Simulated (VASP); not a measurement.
# KNiF3 (Pm-3m) in VASP: single point with PBEsol+U

Aim: the single point of KNiF3 with PBEsol+U.

Everything below comes from runs of VASP 6.6.1. Logs are shortened: lines on timing, memory, paths and dates and some standing lists are left out, and cuts for length are marked.

### 1 The cell of the first run

The structure is cubic, space group Pm-3m (No. 221). The conventional cell has a = 4.000 Å, b = 4.000 Å, c = 4.000 Å, α = 90.00°, β = 90.00°, γ = 90.00°. Within 3.7 Å of K (site symmetry m-3m) lie 12 F at 2.83 Å and 8 Ni at 3.46 Å. Within 2.6 Å of Ni (site symmetry m-3m) lie 6 F at 2.00 Å. F (site symmetry 4/mmm) has 2 Ni at 2.00 Å within 2.6 Å.

### 2 Single point, PBEsol+U, collinear spin, ferromagnetic start

Contents of INCAR:

```
SYSTEM = KNiF3
ALGO = Normal
EDIFF = 1E-6
ENCUT = 520
GGA = PS
ISIF = 2
ISMEAR = 0
ISPIN = 2
LASPH = .TRUE.
LCHARG = .FALSE.
LDAU = .TRUE.
LDAUJ = 0 0.7 0
LDAUL = -1 2 -1
LDAUPRINT = 1
LDAUTYPE = 1
LDAUU = 0 4 0
LMAXMIX = 4
LORBIT = 11
LREAL = .FALSE.
LWAVE = .FALSE.
MAGMOM = 0 1.92 0.04 0.04 0.07
NBANDS = 32
NELM = 150
PREC = Accurate
SIGMA = 0.05
```

Contents of KPOINTS:

```
k-points
0
G
  5 5 5
  0 0 0
```

Contents of POSCAR:

```
KNiF3
1.0
    4.0000000000      0.0000000000      0.0000000000
    0.0000000000      4.0000000000      0.0000000000
    0.0000000000      0.0000000000      4.0000000000
K Ni F
1 1 3
Direct
    0.0000000000      0.0000000000      0.0000000000
    0.5000000000      0.5000000000      0.5000000000
    0.5000000000      0.5000000000      0.0000000000
    0.0000000000      0.5000000000      0.5000000000
    0.5000000000      0.0000000000      0.5000000000
```

Potentials or basis: VASP PAW PBE potentials, release 64 (K_sv, Ni, F).

Run with:

```sh
$ cat potpaw_PBE.64/K_sv/POTCAR potpaw_PBE.64/Ni/POTCAR potpaw_PBE.64/F/POTCAR > POTCAR
$ mpirun -np 1 vasp_std > vasp.out
```

OUTCAR:

```text
SYSTEM = KNiF3
   EDIFF = 1E-6
   ENCUT = 520
   GGA = PS
   ISIF = 2
   ISMEAR = 0
   ISPIN = 2
   LASPH = .TRUE.
   LORBIT = 11
   LREAL = .FALSE.
   NELM = 150
   PREC = Accurate

 ion  position               nearest neighbor table
   1  0.000  0.000  0.000-   3 2.83   4 2.83   5 2.83   4 2.83   5 2.83   3 2.83   4 2.83   4 2.83
                             3 2.83   5 2.83   5 2.83   3 2.83
   2  0.500  0.500  0.500-   3 2.00   4 2.00   5 2.00   3 2.00   5 2.00   4 2.00
   3  0.500  0.500  0.000-   2 2.00   2 2.00   1 2.83   1 2.83   1 2.83   1 2.83
   4  0.000  0.500  0.500-   2 2.00   2 2.00   1 2.83   1 2.83   1 2.83   1 2.83
   5  0.500  0.000  0.500-   2 2.00   2 2.00   1 2.83   1 2.83   1 2.83   1 2.83

  LATTYP: Found a simple cubic cell.
 ALAT       =     4.0000000000

  Lattice vectors:

 A1 = (   4.0000000000,   0.0000000000,   0.0000000000)
 A2 = (   0.0000000000,   4.0000000000,   0.0000000000)
 A3 = (   0.0000000000,   0.0000000000,   4.0000000000)

Analysis of symmetry for initial positions (statically):
=====================================================================
 Subroutine PRICEL returns:
 Original cell was already a primitive cell.

 Routine SETGRP: Setting up the symmetry group for a
 simple cubic supercell.

 Subroutine GETGRP returns: Found 48 space group operations
 (whereof 48 operations were pure point group operations)
 out of a pool of 48 trial point group operations.

The static configuration has the point symmetry O_h .

Analysis of symmetry for dynamics (positions and initial velocities):
=====================================================================
 Subroutine PRICEL returns:
 Original cell was already a primitive cell.

 Routine SETGRP: Setting up the symmetry group for a
 simple cubic supercell.

 Subroutine GETGRP returns: Found 48 space group operations
 (whereof 48 operations were pure point group operations)
 out of a pool of 48 trial point group operations.

The dynamic configuration has the point symmetry O_h .

[... 182 lines left out ...]
  o =  0.9782  v =  0.0000  0.0000  0.0000  0.0000  0.0000  0.0000 -1.0000  0.0000  0.0000 -0.0000      0.0000  0.0000  0.0000  0.0000  0.0000  0.0000  0.0000  0.0000  0.0000  0.0000
  o =  0.9782  v =  0.0000  0.0000  0.0000  0.0000  0.0000  1.0000  0.0000  0.0000  0.0000  0.0000      0.0000  0.0000  0.0000  0.0000  0.0000  0.0000  0.0000  0.0000  0.0000  0.0000
  o =  1.0314  v =  0.0000  0.0000 -0.5000 -0.0000 -0.8660  0.0000  0.0000  0.0000  0.0000  0.0000      0.0000  0.0000  0.0000  0.0000  0.0000  0.0000  0.0000  0.0000  0.0000  0.0000
  o =  1.0314  v =  0.0000  0.0000  0.8660  0.0000 -0.5000  0.0000  0.0000  0.0000  0.0000  0.0000      0.0000  0.0000  0.0000  0.0000  0.0000  0.0000  0.0000  0.0000  0.0000  0.0000

 number of electron      39.9999940 magnetization       1.9999962

 Free energy of the ion-electron system (eV)
  ---------------------------------------------------
  ext. energy  EPLUGINS =         0.00000000
  ---------------------------------------------------
  free energy    TOTEN  =       -23.48284963 eV

  energy without entropy =      -23.48284963  energy(sigma->0) =      -23.48284963

 E-fermi :   0.4712     XC(G=0): -10.3297

 val. band max:        0.2158266917   @ k =   0.4000   0.4000   0.0000
 cond. band min:       3.3950276294   @ k =   0.0000   0.0000   0.0000
 fundamental gap:      3.1792009376
 Fermi energy:         0.4712146877

 spin component 1

 k-point     1 :       0.0000    0.0000    0.0000
  band No.  band energies     occupation
      1     -26.4435      1.00000
      2     -21.2958      1.00000
      3     -20.7136      1.00000
      4     -20.7136      1.00000
      5     -10.0057      1.00000
      6     -10.0057      1.00000
[... 619 lines left out ...]
     31      14.5322      0.00000
     32      15.8993      0.00000
 Fermi energy:         0.4712146877

 spin component 2

 k-point     1 :       0.0000    0.0000    0.0000
  band No.  band energies     occupation
      1     -26.4434      1.00000
      2     -21.1790      1.00000
      3     -20.4984      1.00000
      4     -20.4984      1.00000
      5     -10.0053      1.00000
      6     -10.0053      1.00000
[... 619 lines left out ...]
     31      14.5647      0.00000
     32      16.0527      0.00000

------------------------ aborting loop because EDIFF is reached ----------------------------------------

  FORCE on cell =-STRESS in cart. coord.  units (eV):
  Direction    XX          YY          ZZ          XY          YZ          ZX
  --------------------------------------------------------------------------------------
  -------------------------------------------------------------------------------------
  Total       -0.3015633     -0.3017388     -0.3015633      0.0000000     -0.0000000      0.0000000
  in kB       -7.5493416     -7.5537365     -7.5493416      0.0000000     -0.0000000      0.0000000
  external PRESSURE =      -7.5508066 kB  Pullay stress =       0.0000000 kB

 VOLUME and BASIS-vectors are now :
 -----------------------------------------------------------------------------
  energy-cutoff  :      520.00
  volume of cell :       64.00
      direct lattice vectors                 reciprocal lattice vectors
     4.000000000  0.000000000  0.000000000     0.250000000  0.000000000  0.000000000
     0.000000000  4.000000000  0.000000000     0.000000000  0.250000000  0.000000000
     0.000000000  0.000000000  4.000000000     0.000000000  0.000000000  0.250000000

 POSITION                                       TOTAL-FORCE (eV/Angst)
 -----------------------------------------------------------------------------------
      0.00000      0.00000      0.00000         0.000000      0.000000      0.000000
      2.00000      2.00000      2.00000         0.000000      0.000000      0.000000
      2.00000      2.00000      0.00000         0.000000      0.000000      0.000000
      0.00000      2.00000      2.00000         0.000000      0.000000      0.000000
      2.00000      0.00000      2.00000         0.000000      0.000000      0.000000
 -----------------------------------------------------------------------------------
    total drift:                                0.000000      0.000000     -0.000000

  FREE ENERGIE OF THE ION-ELECTRON SYSTEM (eV)
  ---------------------------------------------------
  free  energy   TOTEN  =       -23.4828496332 eV

  energy  without entropy=      -23.4828496332  energy(sigma->0) =      -23.48284963

 total charge

# of ion       s       p       d       tot
------------------------------------------
    1        1.954   5.576   0.026   7.556
    2        0.302   0.398   8.162   8.862
    3        1.728   4.359   0.000   6.087
    4        1.728   4.359   0.000   6.087
    5        1.728   4.359   0.000   6.087
--------------------------------------------------
tot          7.440  19.053   8.188  34.681

 magnetization (x)

# of ion       s       p       d       tot
------------------------------------------
    1       -0.000  -0.000  -0.000  -0.000
    2        0.012   0.013   1.803   1.828
    3        0.005   0.050   0.000   0.055
    4        0.005   0.050   0.000   0.055
    5        0.005   0.050   0.000   0.055
--------------------------------------------------
tot          0.026   0.164   1.803   1.993
```

OSZICAR:

```text
N       E                     dE             d eps       ncg     rms          rms(c)
DAV:   1     0.388972288581E+03    0.38897E+03   -0.20088E+04  2304   0.139E+03
DAV:   2     0.104092403943E+02   -0.37856E+03   -0.35430E+03  2448   0.378E+02
DAV:   3    -0.237828423678E+02   -0.34192E+02   -0.33708E+02  2816   0.121E+02
DAV:   4    -0.245654648047E+02   -0.78262E+00   -0.78072E+00  3296   0.171E+01
DAV:   5    -0.245756547364E+02   -0.10190E-01   -0.10188E-01  2864   0.179E+00    0.162E+01
DAV:   6    -0.229278280164E+02    0.16478E+01   -0.14335E+01  3048   0.432E+01    0.171E+01
DAV:   7    -0.234091192196E+02   -0.48129E+00   -0.16919E+00  2976   0.154E+01    0.921E+00
DAV:   8    -0.234173995653E+02   -0.82803E-02   -0.27732E-01  2888   0.686E+00    0.609E+00
DAV:   9    -0.234837869004E+02   -0.66387E-01   -0.45551E-02  3176   0.355E+00    0.660E-01
DAV:  10    -0.234813432892E+02    0.24436E-02   -0.18806E-02  3416   0.220E+00    0.204E-01
DAV:  11    -0.234826407943E+02   -0.12975E-02   -0.68649E-03  2864   0.605E-01    0.908E-02
DAV:  12    -0.234828146623E+02   -0.17387E-03   -0.26588E-04  3152   0.234E-01    0.628E-02
DAV:  13    -0.234828304423E+02   -0.15780E-04   -0.75760E-05  3168   0.130E-01    0.353E-02
DAV:  14    -0.234828473749E+02   -0.16933E-04   -0.12310E-05  2968   0.555E-02    0.205E-02
DAV:  15    -0.234828496015E+02   -0.22267E-05   -0.52400E-06  2568   0.294E-02    0.413E-03
DAV:  16    -0.234828496332E+02   -0.31648E-07   -0.55448E-07  1848   0.782E-03
   1 F= -.23482850E+02 E0= -.23482850E+02  d E =-.112471E-13  mag=     2.0000
```

Run time: 69 s. Hardware: 1 thread of Intel Xeon Platinum 8259CL at 2.50GHz (Skylake/Cascade Lake), shared host; peak memory 0.22 GiB.

Results:

```yaml
Free_energy: -23.4828 eV
Pressure: -0.8 GPa
Band_gap_on_the_k_mesh: 3.18 eV (least direct gap 3.41 eV)
Net_moment: 2.00 μB per cell
Site_moments: K -0.00; Ni +1.83; F +0.06 μB
Valence_electrons_inside_the_program's_atomic_spheres: K 7.56; Ni 8.86; F 6.09
```

Eigenvalues of the final occupation matrices:
| site | spin | trace | eigenvalues |
| --- | --- | --- | --- |
| site 2 d | 1 | 5.00 | 0.98 0.98 0.98 1.03 1.03 |
| site 2 d | 2 | 3.19 | 0.13 0.13 0.98 0.98 0.98 |

Caveat: the PAW data sets were made with another functional, which shifts forces and pressure a little; an odd mesh through Γ misses points on the zone boundary, where band edges can lie; a cell with one magnetic atom can't hold antiferromagnetic order, which such compounds often take.
